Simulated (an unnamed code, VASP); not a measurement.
# Cross-check of B (Boron) between VASP and the unnamed code, part 2 of 2

Aim: how closely do two programs agree when they are given the same cell, functional and k mesh? The structure shown is the end of the VASP relaxation below. Other levels of theory on this material are compared in a session of their own.

VASP 6.6.1 and the unnamed code.

So far: The structure; VASP: relaxation, r2SCAN.

**3. The unnamed code: single point, r2SCAN**

Level of this step: the unnamed code beside VASP: Kohn-Sham DFT, plane waves, r2SCAN (unnamed code).

The unnamed code runs on its default PAW (the set named soft_2) files.

The same cell, functional, mesh and smearing now go to the unnamed code, which takes its cutoff from its data sets.

input.yaml

```yaml
crystal:
  lattice:
    - [2.44984557, 1.414419, 4.17222744]
    - [-2.44984557, 1.414419, 4.17222744]
    - [0.0, -2.828838, 4.17222744]
  atoms:
    - { symbol: B, position: [0.77943063, 0.77943063, 0.36836861] }
    - { symbol: B, position: [0.36836861, 0.77943063, 0.77943063] }
    - { symbol: B, position: [0.77943063, 0.36836861, 0.77943063] }
    - { symbol: B, position: [0.63163139, 0.22056937, 0.22056937] }
    - { symbol: B, position: [0.22056937, 0.22056937, 0.63163139] }
    - { symbol: B, position: [0.22056937, 0.63163139, 0.22056937] }
    - { symbol: B, position: [0.99011495, 0.99011495, 0.3456538] }
    - { symbol: B, position: [0.3456538, 0.99011495, 0.99011495] }
    - { symbol: B, position: [0.99011495, 0.3456538, 0.99011495] }
    - { symbol: B, position: [0.6543462, 0.00988505, 0.00988505] }
    - { symbol: B, position: [0.00988505, 0.00988505, 0.6543462] }
    - { symbol: B, position: [0.00988505, 0.6543462, 0.00988505] }
hamiltonian:
  xc: r2scan
  pseudopotentials: { kind: paw }
kpoints:
  mp_grid: { grid: [8, 8, 8] }
scf:
  occupations: { method: gaussian, width: 0.03 }
  n_extra_bands: 7
output:
  forces: true
  stress: true
  eigenvalues: true
  write_density: true
  write_potential: true
  elf: true
  volumetric_format: npy
```

The run is started by

```console
dft run input.yaml --threads 4 --pin off --max-ram 9216MiB --backend cpu --events-out ev --progress --plain --runs-dir out
```

Numbers of over 12 decimals in the logs are rounded to 6 here.

The log of the run:

```text
scf.n_extra_bands = 7 over 18 filled bands (N_el = 36.0): the run solves 25 bands
Engine: dft, aarch64-unknown-linux-gnu
Pseudopotentials: kind: paw
Pseudopotential: B, paw, valence charge 3, recommended cutoff 500 eV (meta_gga), B.paw
Functional definition: r2SCAN
  parameter k0 = 0.174
  parameter k1 = 0.065
  parameter a1 = 4.9479
  exchange = r2scan_x(k0 = k0, k1 = k1, a1 = a1)
  correlation = r2scan_c
Crystal: 12 atoms, lattice volume = 86.743 Å³
Basis set: ecut = 500 eV, 2193 PW (Γ), exchange–correlation on 160×160×160 points (64 copies of the dense FFT grid, shifted against one another)
Bands: 25, of which v1, the nominal top of the filled ones, is band 18 counted from 1 (17 counted from 0)
Symmetry: 12 space group operations
Space group: R-3m (ITA 166), of the structure as read, at distance tolerance 4.4e-5 Å
k-points: 65 of 512
Non-local potential: B, projectors of the file, l = 0: 2, l = 1: 2, l = 2: 1
PAW form: soft (Blöchl's): semilocal exchange-correlation on the pseudo side does not see the compensation charge
PAW frozen core: B, regenerated for the run's functional (the file was generated under x = pbe(κ = 0.804, μ = 0.219515), c = pbe(β = 0.066725))
PAW one-centre angular grid: B, 302 points (default); XC on 160 Gauss nodes
Initial density: superposition of atomic densities (neutral atoms: chi_scale 0, normalization atom), corrected by the library's trained network
Initial wavefunctions: pseudopotential atomic-orbital guess
Functional: x = r2scan, c = r2scan; τ floored in thin density (d = 2e-4 eV/Å³)
SCF iter   1: F=—  HF=-1878.337305 eV  |F-HF|=—  |Δ(HF+E_count)|=         —  Δρ=8.45e-3  dr2=4.85e-2  dr2_τ=1.68e0  ethr=1.77e-3  ⟨swp⟩=7.4  Hψ=9445  notcnv=0
preconditioner: auto → none  [insulator: Δε(μ)=1.592 eV  Ē_g=11.488 eV  σ=0.030 eV  W_gap=1.00  n_scr=14 (ndim 8)  ℏωp=23.9 eV  f_vac=0.000  D(μ)=0.00/eV (n_scr^D=0)  ε∞_Penn≈5.3]
SCF iter   2: F=—  HF=-1878.644516 eV  |F-HF|=—  |Δ(HF+E_count)|=   3.07e-1  Δρ=5.08e-3  dr2=1.16e-2  dr2_τ=2.85e-4  ethr=1.35e-4  ⟨swp⟩=3.0  Hψ=3892  notcnv=0  defer=141
SCF iter   3: F=—  HF=-1878.648665 eV  |F-HF|=—  |Δ(HF+E_count)|=   4.15e-3  Δρ=1.40e-3  dr2=3.33e-3  dr2_τ=1.66e-4  ethr=3.22e-5  ⟨swp⟩=2.0  Hψ=2940  notcnv=0  defer=141
SCF iter   4: F=—  HF=-1878.647957 eV  |F-HF|=—  |Δ(HF+E_count)|=   7.08e-4  Δρ=2.63e-4  dr2=8.71e-5  dr2_τ=6.84e-6  ethr=9.25e-6  ⟨swp⟩=2.0  Hψ=2394  notcnv=0  defer=141
SCF iter   5: F=—  HF=-1878.647942 eV  |F-HF|=—  |Δ(HF+E_count)|=   1.45e-5  Δρ=9.48e-5  dr2=3.65e-6  dr2_τ=2.12e-7  ethr=2.42e-7  ⟨swp⟩=2.1  Hψ=2573  notcnv=0  defer=141
SCF iter   6: F=—  HF=-1878.647947 eV  |F-HF|=—  |Δ(HF+E_count)|=   4.37e-6  Δρ=1.70e-5  dr2=2.10e-7  dr2_τ=7.38e-9  ethr=1.01e-8  ⟨swp⟩=2.0  Hψ=2567  notcnv=0  defer=141
SCF iter   7: F=-1878.647947 eV  HF=-1878.647947 eV  |F-HF|=5.66e-9  |Δ(HF+E_count)|=   1.36e-7  Δρ=5.20e-6  dr2=1.38e-8  dr2_τ=5.92e-10  ethr=2.78e-10  ⟨swp⟩=14.5  Hψ=12794  notcnv=0
SCF 1 converged in 7 iterations: F = -1878.647947 eV  dr2 = 1.38e-8
  greatest PAW one-centre occupation: 0.558 electrons in one spin orbital (limit 2), on the B atom at site 11 (counted from 0), in its partial waves of l = 0
SCF converged after 7 iterations
Free energy (F): -1878.647947 eV
Harris-Foulkes:  -1878.647947 eV  (|F-HF|=5.66e-9)
Internal energy: -1878.647947 eV  (E = F + TS)
E sigma→0 (E₀):  -1878.647947 eV
Fermi energy:    9.901858 eV
--- Per-component energies (eV) ---
  E_band       = 79.211778
  E_kinetic    = 596.684561
  E_local      = -366.272840  (includes V_loc(G=0)·N_el)
  E_nonlocal   = 133.097405
  E_hartree    = 112.304105
  E_xc         = -379.488467
  E_vxc        = -498.961381  (∫ρ·V_xc dr)
  E_paw        = -960.688453  (= ΣΔE_a)
  E_vpaw       = -33.552163  (= ΣTr[D̂ρ^β])
  E_aug_tail   = -0.000018  (compensation charges beyond the density's cutoff)
  E_vtau       = 23.607375  (kinetic-family band-sum trace: ∫τ·v_τ [+ j·A + Jᵃ·Aᵃ] dr)
  E_ewald      = -1014.062935
  E_core_change = -0.221305  (= ΣΔE_core)
  E_smearing   = -0.000000  (= −TS)
  E_closure    = 0.000000  (closes the sum)
  Σ components = -1878.647947   (vs F -1878.647947, Δ=0.00e0)
--- Forces (eV/Å), atoms counted from 1 ---
  atom   1  B      0.00000000     0.02205501     0.00304193
  atom   2  B     -0.01910020    -0.01102751     0.00304193
  atom   3  B      0.01910020    -0.01102751     0.00304193
  atom   4  B      0.01910020     0.01102751    -0.00304193
  atom   5  B      0.00000000    -0.02205501    -0.00304193
  atom   6  B     -0.01910020     0.01102751    -0.00304193
  atom   7  B      0.00000000     0.01313036    -0.01317387
  atom   8  B     -0.01137123    -0.00656518    -0.01317387
  atom   9  B      0.01137123    -0.00656518    -0.01317387
  atom  10  B      0.01137123     0.00656518     0.01317387
  atom  11  B     -0.00000000    -0.01313036     0.01317387
  atom  12  B     -0.01137123     0.00656518     0.01317387
  max |Σ_I F_I| component: 3.64e-17 eV/Å
--- Stress (GPa, compression-positive) ---
       -0.238744      -0.000000      -0.000000
       -0.000000      -0.238744      -0.000000
       -0.000000       0.000000      -0.154005
  P = ⅓ Tr σ = -0.2105 GPa (-2.105 kbar)
--- Band table (eV; the first three rows and the last of 65) ---
  k-point 0: bands = [... 14 lower, 7.6896, 8.1644, 8.1644, 8.7048, 10.7517, 13.9853, 13.9853, 14.1909, ... 3 higher]
  k-point 1: bands = [... 14 lower, 7.5218, 7.9015, 7.9713, 8.3849, 10.8925, 13.1224, 13.4564, 14.7995, ... 3 higher]
  k-point 2: bands = [... 14 lower, 6.6400, 6.8203, 7.4622, 8.3617, 11.3074, 12.6791, 13.3021, 14.4100, ... 3 higher]
  k-point 64: bands = [... 14 lower, 6.0005, 7.1636, 7.1636, 9.0881, 11.9656, 12.0878, 12.0878, 14.3954, ... 3 higher]
```

The job ended after 7.1 s (4 threads of Arm Neoverse V2, shared host; peak memory 0.73 GiB; 27 s of CPU time).

The run ends at a pressure of -0.21 GPa, with forces up to 0.022 eV/Å.

**4. Differences**

Known differences besides the potentials themselves: VASP keeps PBE cores, the unnamed code makes them for the functional; the cutoff is 500 eV in the unnamed code and 520 eV in VASP. Total energies have different zeros and are not compared.

Compared:

```
              quantity  unnamed  VASP  difference
        pressure (GPa)   -0.21   0.01       -0.22
gap on the k mesh (eV)   1.628  1.629      -0.001
```

At this near-relaxed geometry the largest component of a force difference is 20 meV/Å. A gap on the mesh is an upper bound, since the band edges may lie between its points.

**5. Outcome**

| Property | Result |
| --- | --- |
| difference in gap on the k mesh (single point, r2SCAN) | -7.8e-4 eV |
| r.m.s. force difference (single point, r2SCAN) | 11 meV/Å |

In words: The r.m.s. force difference is 11 meV/Å (single point, r2SCAN), within the 12 meV/Å picked in this series as the mark of a large difference. 7 further runs of this series are not shown here. Such differences can come from data sets, numerical settings and the points named under the comparisons, not from the functional's error against experiment.

[Lines on the potential files, build, host, timing and source positions are cut from VASP's logs without a mark.]

[Logs are printed without paths, hosts, clocks, repeated set-up lines and the standing remarks that a program may print on its own settings, such as how far it seeks lower states.]

[Hosts, paths, dates, database ids (printed as entryN), source tags and the programs' standing remarks are cut or masked in the printed files.]
